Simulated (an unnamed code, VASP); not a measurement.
# LiAg: VASP beside the unnamed code, part 2 of 2

Wanted: the spread between two codes on one cell, functional and k mesh. The cell is taken from a series of runs on this material, whose earlier steps may have relaxed, scaled, displaced or heated it; both programs get it as it stands.

VASP 6.6.1 and the unnamed code.

So far: The starting structure; the unnamed code: zone-centre phonons, PBEsol.

### 3. VASP: zone-centre phonons, PBEsol

Level of this step: PBEsol; plane waves and PAW (Li_sv, Ag) (VASP).

The same cell, functional, mesh and smearing now go to VASP, with its own data sets.

Lines of VASP's logs that name or quote its potential files are left out.

INCAR

```
SYSTEM = LiAg
PREC = Accurate
ENCUT = 750
EDIFF = 1E-08
NELM = 120
ISMEAR = 1
SIGMA = 0.2
LREAL = .FALSE.
ALGO = Normal
GGA = PS
NBANDS = 13
LASPH = .TRUE.
LORBIT = 11
LWAVE = .FALSE.
LCHARG = .FALSE.
ISIF = 2
IBRION = 8
GGA_COMPAT = .FALSE.
KPAR = 2
```

POSCAR

```
LiAg
1.0
    3.1408796032      0.0000000000      0.0000000000
    0.0000000000      3.1408796032      0.0000000000
    0.0000000000      0.0000000000      3.1408796032
Li Ag
1 1
Direct
    0.0000000000      0.0000000000      0.0000000000
    0.5000000000      0.5000000000      0.5000000000
```

KPOINTS

```
Automatic mesh
0
Gamma
16 16 16
0 0 0
```

The projector-augmented-wave data sets are Li_sv and Ag (PBE family, release 64).

The run is started by

```sh
> mpirun -np 2 vasp_std
```

Numbers of over 12 decimals in the logs are rounded to 6 here.

The program printed:

```text
[banner, memory and clock lines left out]
running    2 mpi-ranks, on    1 nodes
 distrk:  each k-point on    1 cores,    2 groups
 distr:  one band on    1 cores,    1 groups

 POSCAR found type information on POSCAR LiAg
 POSCAR found :  2 types and       2 ions
|                                                                             |
|               ----> ADVICE to this user running VASP <----                  |
|                                                                             |
|     You enforced a specific xc type in the INCAR file but a different       |
|     [... a line on the potential file left out ...]
|     I HOPE YOU KNOW WHAT YOU ARE DOING!                                     |
|                                                                             |

 LDA part: xc-table for (Slater+PW92), standard interpolation
 POSCAR, INCAR and KPOINTS ok, starting setup
 FFT: planning ... GRIDC
 FFT: planning ... GRID_SOFT
 FFT: planning ... GRID
 WAVECAR not read
 entering main loop
       N       E                     dE             d eps       ncg     rms          rms(c)
DAV:   1     0.723286206730E+02    0.72329E+02   -0.79865E+03  4290   0.138E+03
DAV:   2    -0.444614196202E+01   -0.76775E+02   -0.71495E+02  5000   0.242E+02
DAV:   3    -0.633396339643E+01   -0.18878E+01   -0.18773E+01  5728   0.370E+01
DAV:   4    -0.636759868195E+01   -0.33635E-01   -0.33621E-01  5004   0.470E+00
DAV:   5    -0.636826965042E+01   -0.67097E-03   -0.67094E-03  5481   0.574E-01    0.535E+00
DAV:   6    -0.567978256368E+01    0.68849E+00   -0.40862E+00  4770   0.179E+01    0.258E+00
DAV:   7    -0.565210260156E+01    0.27680E-01   -0.93280E-02  4710   0.323E+00    0.101E+00
DAV:   8    -0.564424041504E+01    0.78622E-02   -0.33986E-03  5284   0.586E-01    0.166E-01
DAV:   9    -0.564360421558E+01    0.63620E-03   -0.87833E-04  5298   0.260E-01    0.233E-02
DAV:  10    -0.564360480165E+01   -0.58607E-06   -0.13388E-05  5084   0.345E-02    0.683E-03
DAV:  11    -0.564360524127E+01   -0.43962E-06   -0.15638E-06  6234   0.106E-02    0.164E-03
DAV:  12    -0.564360521997E+01    0.21297E-07   -0.95463E-08  6748   0.309E-03    0.114E-03
DAV:  13    -0.564360516363E+01    0.56348E-07   -0.73167E-09  3615   0.988E-04    0.143E-04
DAV:  14    -0.564360516014E+01    0.34856E-08   -0.26269E-09  2635   0.329E-04
   1 F= -.56436052E+01 E0= -.56434501E+01  d E =-.465160E-03
 Linear response reoptimize wavefunctions to high precision
DAV:   1    -0.564360516307E+01   -0.29327E-08   -0.11125E-09  4170   0.231E-04
DAV:   2    -0.564360516308E+01   -0.25011E-11   -0.15486E-11  2380   0.268E-05
 Linear response DOF=           2
 Linear response progress:
  Degree of freedom:   1/  2
       N       E                     dE             d eps       ncg     rms          rms(c)
RMM:   1    -0.168599687387E+00   -0.16860E+00    0.52402E+00 13830   0.212E+01
RMM:   2    -0.177673118829E+00   -0.90734E-02   -0.20161E-02 18923   0.954E-01    0.507E-02
RMM:   3    -0.177857728676E+00   -0.18461E-03   -0.25992E-03 22351   0.286E-01    0.227E-02
RMM:   4    -0.177893199599E+00   -0.35471E-04   -0.39320E-04 22935   0.122E-01    0.300E-03
RMM:   5    -0.177955606659E+00   -0.62407E-04   -0.23911E-05 23240   0.262E-02    0.248E-03
RMM:   6    -0.178045824335E+00   -0.90218E-04   -0.19212E-05 21867   0.132E-02    0.964E-04
RMM:   7    -0.178117489792E+00   -0.71665E-04   -0.16584E-05 21554   0.915E-03    0.221E-04
RMM:   8    -0.178111553536E+00    0.59363E-05   -0.13635E-05 23983   0.301E-03    0.489E-05
RMM:   9    -0.178111255710E+00    0.29783E-06   -0.12560E-05 24405   0.193E-03    0.486E-05
RMM:  10    -0.178109653186E+00    0.16025E-05   -0.12160E-05 22719   0.157E-03    0.528E-06
RMM:  11    -0.178109940693E+00   -0.28751E-06   -0.11694E-05 24908   0.133E-03    0.292E-06
RMM:  12    -0.178110059380E+00   -0.11869E-06   -0.11277E-05 24770   0.125E-03    0.299E-06
RMM:  13    -0.178109813374E+00    0.24601E-06   -0.10992E-05 22610   0.121E-03    0.103E-05
RMM:  14    -0.178110078244E+00   -0.26487E-06   -0.10675E-05 21463   0.118E-03    0.482E-06
[...]
RMM:  19    -0.178110157997E+00    0.28824E-07   -0.94439E-06  9815   0.107E-03    0.101E-05
RMM:  20    -0.178110195303E+00   -0.37306E-07   -0.95160E-06 10061   0.106E-03    0.107E-05
RMM:  21    -0.178110207451E+00   -0.12148E-07   -0.94546E-06 10136   0.104E-03    0.116E-05
RMM:  22    -0.178110206373E+00    0.10780E-08   -0.92457E-06  9759   0.103E-03    0.126E-05
RMM:  23    -0.178110217198E+00   -0.10824E-07   -0.91533E-06  9318   0.101E-03    0.135E-05
RMM:  24    -0.178110214732E+00    0.24658E-08   -0.89994E-06  9408   0.100E-03    0.144E-05
RMM:  25    -0.178110222224E+00   -0.74922E-08   -0.89220E-06  9023   0.990E-04    0.152E-05
RMM:  26    -0.178110228560E+00   -0.63357E-08   -0.88639E-06  9229   0.978E-04    0.162E-05
 first order change of Fermi-energy   0.80794E-04
 force on displaced ion       1 direction 1 :  -2.504   0.000  -0.000
 Linear response progress:
  Degree of freedom:   2/  2
       N       E                     dE             d eps       ncg     rms          rms(c)
RMM:   1    -0.293630226818E+00   -0.29363E+00   -0.19647E-01 18171   0.365E+00
RMM:   2    -0.294228038979E+00   -0.59781E-03   -0.53840E-03 18543   0.475E-01    0.765E-02
RMM:   3    -0.293971667301E+00    0.25637E-03   -0.35294E-04 21179   0.121E-01    0.416E-02
RMM:   4    -0.293915826830E+00    0.55840E-04   -0.21260E-04 20445   0.943E-02    0.768E-03
RMM:   5    -0.293956024899E+00   -0.40198E-04   -0.13385E-05 21552   0.243E-02    0.309E-03
RMM:   6    -0.293932219889E+00    0.23805E-04   -0.30963E-06 21430   0.110E-02    0.151E-03
RMM:   7    -0.293902893966E+00    0.29326E-04   -0.40635E-07 22073   0.395E-03    0.195E-04
RMM:   8    -0.293904794647E+00   -0.19007E-05   -0.42714E-08 23922   0.110E-03    0.593E-05
RMM:   9    -0.293904753392E+00    0.41255E-07    0.16610E-08 24815   0.379E-04    0.366E-05
RMM:  10    -0.293905315531E+00   -0.56214E-06    0.75216E-10 23941   0.137E-04    0.433E-06
RMM:  11    -0.293905357850E+00   -0.42319E-07    0.11653E-08 25521   0.583E-05    0.159E-06
RMM:  12    -0.293905365335E+00   -0.74848E-08    0.14809E-09 25271   0.311E-05    0.862E-07
 first order change of Fermi-energy   0.24355E-03
 force on displaced ion       2 direction 1 :  -2.519  -0.000   0.000
 Linear response finished
```

Parts of OUTCAR (step 3):

```text
ion  position               nearest neighbor table
   1  0.000  0.000  0.000-   2 2.72   2 2.72   2 2.72   2 2.72   2 2.72   2 2.72   2 2.72   2 2.72

  LATTYP: Found a simple cubic cell.
 ALAT       =     3.1408796032

 Subroutine GETGRP returns: Found 48 space group operations
 (whereof 48 operations were pure point group operations)

The static configuration has the point symmetry O_h .

 Found    165 irreducible k-points:

   k-points           NKPTS =    165   k-points in BZ     NKDIM =    165   number of bands    NBANDS=     13

   dimension x,y,z NGX =    28 NGY =   28 NGZ =   28
   dimension x,y,z NGXF=    56 NGYF=   56 NGZF=   56

   ENCUT  =  750.0 eV  55.12 Ry    7.42 a.u.   7.01  7.01  7.01*2*pi/ulx,y,z

   NELECT =      14.0000    total number of electrons

 k-points in reciprocal lattice and weights: Automatic mesh
   0.00000000  0.00000000  0.00000000       0.000
   0.06250000  0.00000000  0.00000000       0.001
   0.12500000  0.00000000  0.00000000       0.001
   0.18750000  0.00000000  0.00000000       0.001
   0.25000000  0.00000000  0.00000000       0.001
   0.31250000  0.00000000  0.00000000       0.001
   0.37500000  0.00000000  0.00000000       0.001
   0.43750000  0.00000000  0.00000000       0.001
   0.50000000  0.00000000  0.00000000       0.001
[...]
0.50000000  0.50000000  0.43750000       0.001
   0.50000000  0.50000000  0.50000000       0.000

 average (electrostatic) potential at core
       1 -59.0913       2 -73.9021

  Total       -0.2707324     -0.2707324     -0.2707324      0.0000000      0.0000000     -0.0000000
  in kB      -13.9989975    -13.9989975    -13.9989975      0.0000000      0.0000000     -0.0000000
  external PRESSURE =     -13.9989975 kB  Pullay stress =       0.0000000 kB

  energy-cutoff  :      750.00
  volume of cell :       30.99
      direct lattice vectors                 reciprocal lattice vectors
     3.140879603  0.000000000  0.000000000     0.318382150  0.000000000  0.000000000
     0.000000000  3.140879603  0.000000000     0.000000000  0.318382150  0.000000000
     0.000000000  0.000000000  3.140879603     0.000000000  0.000000000  0.318382150

 POSITION                                       TOTAL-FORCE (eV/Angst)
 -----------------------------------------------------------------------------------
      0.00000      0.00000      0.00000         0.000000      0.000000      0.000000
      1.57044      1.57044      1.57044         0.000000      0.000000      0.000000
 -----------------------------------------------------------------------------------
    total drift:                                0.000000      0.000000      0.000000

 Eigenvectors and eigenvalues of the dynamical matrix
 ----------------------------------------------------

   1 f  =    9.644307 THz    60.596965 2PiTHz  321.699439 cm-1    39.885629 meV
             X         Y         Z           dx          dy          dz
      0.000000  0.000000  0.000000    -0.000000    0.968831    0.000000
      1.570440  1.570440  1.570440    -0.000000   -0.247723    0.000000

   2 f  =    9.644307 THz    60.596965 2PiTHz  321.699439 cm-1    39.885629 meV
             X         Y         Z           dx          dy          dz
      0.000000  0.000000  0.000000     0.000000    0.000000   -0.968831
      1.570440  1.570440  1.570440     0.000000    0.000000    0.247723

   3 f  =    9.644307 THz    60.596965 2PiTHz  321.699439 cm-1    39.885629 meV
             X         Y         Z           dx          dy          dz
      0.000000  0.000000  0.000000     0.968831   -0.000000    0.000000
      1.570440  1.570440  1.570440    -0.247723   -0.000000    0.000000

   4 f/i=    0.006953 THz     0.043688 2PiTHz    0.231934 cm-1     0.028756 meV
             X         Y         Z           dx          dy          dz
      0.000000  0.000000  0.000000    -0.247723   -0.000000   -0.000000
      1.570440  1.570440  1.570440    -0.968831    0.000000    0.000000

   5 f/i=    0.006953 THz     0.043688 2PiTHz    0.231934 cm-1     0.028756 meV
             X         Y         Z           dx          dy          dz
      0.000000  0.000000  0.000000     0.000000   -0.247723   -0.000000
      1.570440  1.570440  1.570440     0.000000   -0.968831    0.000000

   6 f/i=    0.006953 THz     0.043688 2PiTHz    0.231934 cm-1     0.028756 meV
             X         Y         Z           dx          dy          dz
      0.000000  0.000000  0.000000     0.000000    0.000000   -0.247723
      1.570440  1.570440  1.570440     0.000000    0.000000   -0.968831

 ELASTIC MODULI CONTR FROM IONIC RELAXATION (kBar)
 Direction    XX          YY          ZZ          XY          YZ          ZX
 --------------------------------------------------------------------------------
 XX           0.0000      0.0000      0.0000      0.0000      0.0000      0.0000
 YY           0.0000      0.0000      0.0000      0.0000      0.0000      0.0000
 ZZ           0.0000      0.0000      0.0000      0.0000      0.0000      0.0000
 XY           0.0000      0.0000      0.0000      0.0000      0.0000      0.0000
 YZ           0.0000      0.0000      0.0000      0.0000      0.0000      0.0000
 ZX           0.0000      0.0000      0.0000      0.0000      0.0000      0.0000
 --------------------------------------------------------------------------------
```

### 4. Side by side

Known differences besides the potentials themselves: VASP's run holds the zone centre alone; the data sets hold 22 valence electrons in the unnamed code (on its PAW soft_1 files) and 14 in VASP; the cutoff is 420 eV in the unnamed code and 750 eV in VASP; the unnamed code makes its cores anew for this functional, VASP keeps those of its PBE data sets. Total energies have different zeros and are not compared.

Compared:

```
                  quantity  unnamed  VASP  difference
optical mode 1 to 3 (cm⁻¹)   323.4  321.7     +0.52 %
```

Modes are paired by rising frequency, not by their patterns, so a pair may set unlike modes beside each other; they are those without the splitting of longitudinal modes.

### 5. What came out

```json
{
  "r.m.s. difference of the optical zone-centre modes, each program's sorted by frequency (zone-centre phonons, PBEsol)": "1.7 cm⁻¹",
  "difference in optical mode 1 to 3 (zone-centre phonons, PBEsol)": "+0.5 %"
}
```

What this shows: The r.m.s. difference of the optical zone-centre modes, each program's sorted by frequency is 1.7 cm⁻¹ (zone-centre phonons, PBEsol). The data sets hold unlike numbers of valence electrons (22 in the unnamed code and 14 in VASP), so part of the differences may come from the potentials. Among the rows given in per cent, the largest difference of the zone-centre phonons, PBEsol pair is in optical mode 1 to 3, +0.5 %. How closely two codes agree says nothing of how well the functional describes the real material.

[Lines on the potential files, build, host, timing and source positions are cut from VASP's logs without a mark.]

[Logs are printed without paths, hosts, clocks, repeated set-up lines and the standing remarks that a program may print on its own settings, such as how far it seeks lower states.]

[Hosts, paths, dates, database ids (printed as entryN), source tags and the programs' standing remarks are cut or masked in the printed files.]

[VASP runs that did not converge can be left out without a line of their own.]
